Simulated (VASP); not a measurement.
# Cr3Fe (Fm-3m) in VASP: single point with LDA

Aim: the single point of Cr3Fe with LDA.

All numbers are computed with VASP 6.6.1; they aren't measurements. Logs are shortened: lines on timing, memory, paths and dates and some standing lists are left out, and cuts for length are marked.

## Step 1: The cell of the first run

The structure is cubic, space group Fm-3m (No. 225). Conventional cell: a = 5.706 Å, b = 5.706 Å, c = 5.706 Å, α = 90.00°, β = 90.00°, γ = 90.00°. Within 3.3 Å of Cr (site symmetry -43m) lie 10 Cr at 2.47 to 2.85 Å and 4 Fe at 2.47 Å. Cr (site symmetry m-3m) has 8 Cr at 2.47 Å and 6 Fe at 2.85 Å within 3.3 Å. Fe (site symmetry m-3m) has 14 Cr at 2.47 to 2.85 Å within 3.3 Å.

## Step 2: Single point, LDA, collinear spin, antiferromagnetic start

Contents of INCAR:

```
SYSTEM = Cr3Fe
PREC = Accurate
ENCUT = 520
EDIFF = 1E-7
ISMEAR = -1
SIGMA = 0.1
LREAL = .False.
LASPH = .True.
NELM = 150
ALGO = Normal
ISIF = 2
LWAVE = .False.
LCHARG = .False.
ISPIN = 2
MAGMOM = 2.5 -2.5 2.5 -2.5 2.5 -2.5 2.8 -2.8
LORBIT = 11
LMAXMIX = 4
NBANDS = 58
KPAR = 4
```

Contents of KPOINTS:

```
Automatic mesh
0
Gamma
  12 12 6
  0 0 0
```

Contents of POSCAR:

```
Cr3Fe
1.0
    0.0000000000      2.8527560000      2.8527560000
    2.8527560000      0.0000000000      2.8527560000
    5.7055120000      5.7055120000      0.0000000000
Cr Fe
6 2
Direct
    0.7500000000      0.7500000000      0.3750000000
    0.7500000000      0.7500000000      0.8750000000
    0.2500000000      0.2500000000      0.1250000000
    0.2500000000      0.2500000000      0.6250000000
    0.5000000000      0.5000000000      0.2500000000
    0.5000000000      0.5000000000      0.7500000000
    0.0000000000      0.0000000000      0.0000000000
    0.0000000000      0.0000000000      0.5000000000
```

Potentials or basis: VASP PAW LDA potentials, release 64 (Cr_pv, Fe).

Started as:

```console
> cat potpaw_LDA.64/Cr_pv/POTCAR potpaw_LDA.64/Fe/POTCAR > POTCAR
> mpirun -np 4 vasp_std > vasp.out
```

OUTCAR:

```text
SYSTEM = Cr3Fe
   PREC = Accurate
   ENCUT = 520
   EDIFF = 1E-7
   ISMEAR = -1
   LREAL = .False.
   LASPH = .True.
   NELM = 150
   ISIF = 2
   ISPIN = 2
   LORBIT = 11

 ion  position               nearest neighbor table
   1  0.750  0.750  0.375-   5 2.47   5 2.47   5 2.47   6 2.47   7 2.47   8 2.47   8 2.47   8 2.47
                             4 2.85   3 2.85   3 2.85   4 2.85   3 2.85   4 2.85
   2  0.750  0.750  0.875-   6 2.47   6 2.47   5 2.47   6 2.47   7 2.47   8 2.47   7 2.47   7 2.47
                             4 2.85   4 2.85   3 2.85   4 2.85   3 2.85   3 2.85
   3  0.250  0.250  0.125-   7 2.47   7 2.47   5 2.47   6 2.47   7 2.47   8 2.47   5 2.47   5 2.47
                             2 2.85   2 2.85   1 2.85   2 2.85   1 2.85   1 2.85
   4  0.250  0.250  0.625-   8 2.47   8 2.47   5 2.47   6 2.47   7 2.47   8 2.47   6 2.47   6 2.47
                             2 2.85   1 2.85   1 2.85   2 2.85   1 2.85   2 2.85
   5  0.500  0.500  0.250-   3 2.47   3 2.47   1 2.47   2 2.47   3 2.47   4 2.47   1 2.47   1 2.47
                             7 2.85   8 2.85   7 2.85   7 2.85   8 2.85   8 2.85
   6  0.500  0.500  0.750-   4 2.47   4 2.47   1 2.47   2 2.47   3 2.47   4 2.47   2 2.47   2 2.47
                             7 2.85   8 2.85   8 2.85   7 2.85   8 2.85   7 2.85
   7  0.000  0.000  0.000-   2 2.47   2 2.47   1 2.47   2 2.47   3 2.47   4 2.47   3 2.47   3 2.47
                             5 2.85   6 2.85   6 2.85   5 2.85   6 2.85   5 2.85
   8  0.000  0.000  0.500-   1 2.47   1 2.47   1 2.47   2 2.47   3 2.47   4 2.47   4 2.47   4 2.47
                             5 2.85   6 2.85   5 2.85   5 2.85   6 2.85   6 2.85

  LATTYP: Found a trigonal (rhomboedric) cell.
 ALAT       =     6.9877965607
 COS(alpha) =     0.8333333333

  Lattice vectors:

 A1 = (   5.7055120000,   2.8527560000,  -2.8527560000)
 A2 = (   2.8527560000,   2.8527560000,  -5.7055120000)
 A3 = (   2.8527560000,   5.7055120000,  -2.8527560000)

Analysis of symmetry for initial positions (statically):
=====================================================================
 Subroutine PRICEL returns following result:

  LATTYP: Found a face centered cubic cell.
 ALAT       =     5.7055120000
[... 12 lines left out ...]
 Subroutine GETGRP returns: Found 12 space group operations
 (whereof 12 operations were pure point group operations)
 out of a pool of 12 trial point group operations.

The static configuration has the point symmetry D_3d.

Analysis of symmetry for dynamics (positions and initial velocities):
=====================================================================
 Subroutine PRICEL returns following result:

  LATTYP: Found a face centered cubic cell.
 ALAT       =     5.7055120000
[... 12 lines left out ...]
 Subroutine GETGRP returns: Found 12 space group operations
 (whereof 12 operations were pure point group operations)
 out of a pool of 12 trial point group operations.

The dynamic configuration has the point symmetry D_3d.

Analysis of structural, dynamic, and magnetic symmetry:
[... 199 lines left out ...]
 Fermi energy:         9.4691660231

 spin component 1

 k-point     1 :       0.0000    0.0000    0.0000
  band No.  band energies     occupation
      1     -33.5660      1.00000
      2     -33.5660      1.00000
      3     -33.5353      1.00000
      4     -33.4870      1.00000
      5     -33.4781      1.00000
      6     -33.4781      1.00000
[... 1405 lines left out ...]
     55      10.8354      0.00000
     56      10.8948      0.00000

 [... further k-points ...]

 spin component 2

 k-point     1 :       0.0000    0.0000    0.0000
  band No.  band energies     occupation
      1     -33.5660      1.00000
      2     -33.5660      1.00000
      3     -33.5353      1.00000
      4     -33.4870      1.00000
      5     -33.4781      1.00000
      6     -33.4781      1.00000
[... 1405 lines left out ...]
     55      10.8354      0.00000
     56      10.8948      0.00000

 [... further k-points ...]

 [bands above 56 left out]

------------------------ aborting loop because EDIFF is reached ----------------------------------------

  FORCE on cell =-STRESS in cart. coord.  units (eV):
  Direction    XX          YY          ZZ          XY          YZ          ZX
  --------------------------------------------------------------------------------------
  -------------------------------------------------------------------------------------
  Total      -11.9169082    -11.9169082    -11.9169082     -0.2602589      0.2602589      0.2602589
  in kB     -205.5986705   -205.5986705   -205.5986705     -4.4901647      4.4901647      4.4901647
  external PRESSURE =    -205.5986705 kB  Pullay stress =       0.0000000 kB

 VOLUME and BASIS-vectors are now :
 -----------------------------------------------------------------------------
  energy-cutoff  :      520.00
  volume of cell :       92.87
      direct lattice vectors                 reciprocal lattice vectors
     0.000000000  2.852756000  2.852756000    -0.175269108  0.175269108  0.175269108
     2.852756000  0.000000000  2.852756000     0.175269108 -0.175269108  0.175269108
     5.705512000  5.705512000  0.000000000     0.087634554  0.087634554 -0.087634554

 POSITION                                       TOTAL-FORCE (eV/Angst)
 -----------------------------------------------------------------------------------
      4.27913      4.27913      4.27913        -0.021844     -0.021844      0.021844
      7.13189      7.13189      4.27913        -0.021844     -0.021844      0.021844
      1.42638      1.42638      1.42638         0.021854      0.021854     -0.021854
      4.27913      4.27913      1.42638         0.021854      0.021854     -0.021854
      2.85276      2.85276      2.85276        -0.000002     -0.000002      0.000002
      5.70551      5.70551      2.85276        -0.000002     -0.000002      0.000002
      0.00000      0.00000      0.00000        -0.000008     -0.000008      0.000008
      2.85276      2.85276      0.00000        -0.000008     -0.000008      0.000008
 -----------------------------------------------------------------------------------
    total drift:                                0.000034      0.000034     -0.000034

  FREE ENERGIE OF THE ION-ELECTRON SYSTEM (eV)
  ---------------------------------------------------
  free  energy   TOTEN  =       -81.2002537033 eV

  energy  without entropy=      -80.8202115445  energy(sigma->0) =      -81.01023262

 total charge

# of ion       s       p       d       tot
------------------------------------------
    1        0.411   6.380   4.186  10.977
    2        0.411   6.380   4.186  10.977
    3        0.411   6.380   4.186  10.977
    4        0.411   6.380   4.186  10.977
    5        0.425   6.365   4.246  11.036
    6        0.425   6.365   4.246  11.036
    7        0.521   0.596   6.293   7.410
    8        0.521   0.596   6.293   7.410
--------------------------------------------------
tot          3.536  39.440  37.824  80.800

 magnetization (x)

# of ion       s       p       d       tot
------------------------------------------
    1       -0.001  -0.002  -0.250  -0.253
    2        0.001   0.002   0.250   0.253
    3        0.001   0.002   0.250   0.253
    4       -0.001  -0.002  -0.250  -0.253
    5       -0.000   0.000  -0.000  -0.000
    6        0.000  -0.000   0.000   0.000
    7        0.007   0.009   1.284   1.300
    8       -0.007  -0.009  -1.284  -1.300
--------------------------------------------------
tot          0.000   0.000   0.000   0.000
```

OSZICAR:

```text
N       E                     dE             d eps       ncg     rms          rms(c)
DAV:   1     0.114160577309E+04    0.11416E+04   -0.46256E+04 23416   0.196E+03
DAV:   2     0.766472257887E+01   -0.11339E+04   -0.11028E+04 22736   0.571E+02
DAV:   3    -0.836799647140E+02   -0.91345E+02   -0.82599E+02 25366   0.184E+02
[... 16 lines left out ...]
DAV:  20    -0.812002359104E+02    0.44904E-05   -0.38149E-04 36544   0.206E-01    0.414E-02
DAV:  21    -0.812002540870E+02   -0.18177E-04   -0.15748E-04 37496   0.130E-01    0.142E-02
DAV:  22    -0.812002532882E+02    0.79884E-06   -0.12297E-05 36882   0.265E-02    0.953E-03
DAV:  23    -0.812002536355E+02   -0.34737E-06   -0.33526E-06 30920   0.172E-02    0.213E-03
DAV:  24    -0.812002537033E+02   -0.67768E-07   -0.66670E-07 26930   0.667E-03
   1 F= -.81200254E+02 E0= -.81010233E+02  d E =-.380042E+00  mag=    -0.0000
```

Wall time 11 min (4 MPI ranks of Intel Xeon Platinum 8259CL at 2.50GHz (Skylake/Cascade Lake), shared host); peak memory 0.72 GiB.

What came out:

- Free energy: -81.2003 eV
- Pressure: -20.6 GPa
- Band gap on the k mesh: zero (filled and empty bands overlap)
- Net moment: 0.00 μB per cell
- Site moments: Cr -0.25, +0.25, -0.00, +0.00; Fe +1.30, -1.30 μB
- Valence electrons inside the program's atomic spheres: Cr 10.98, 11.04; Fe 7.41

Levels at points of the mesh, in eV from the Fermi level:
Spin up:
| k point | band 42 | band 43 | band 44 | band 45 | band 46 | band 47 |
| --- | --- | --- | --- | --- | --- | --- |
| (0.00, 0.00, 0.00) | -1.08 | -0.12 | -0.12 | 0.77 | 0.77 | 0.87 |
| (0.50, 0.00, 0.00) | -0.44 | -0.14 | 0.02 | 0.27 | 0.67 | 0.76 |
| (0.00, 0.00, 0.50) | -0.24 | -0.19 | -0.19 | 0.26 | 0.48 | 0.73 |
| (0.50, 0.00, 0.50) | -0.97 | -0.24 | -0.09 | 0.05 | 0.08 | 0.32 |
Spin down:
```csv
k point,band 40,band 41,band 42,band 43,band 44,band 45,band 46,band 47,band 48,band 49
"(0.00, 0.00, 0.00)",-1.11,-1.08,-1.08,-0.12,-0.12,0.77,0.77,0.87,0.87,1.10
"(0.50, 0.00, 0.00)",-0.83,-0.44,-0.44,-0.14,0.02,0.27,0.67,0.76,0.84,0.94
"(0.00, 0.00, 0.50)",-1.26,-0.64,-0.24,-0.19,-0.19,0.26,0.48,0.73,0.73,1.04
"(0.50, 0.00, 0.50)",-1.07,-1.03,-0.97,-0.24,-0.09,0.05,0.08,0.32,0.41,0.58
```
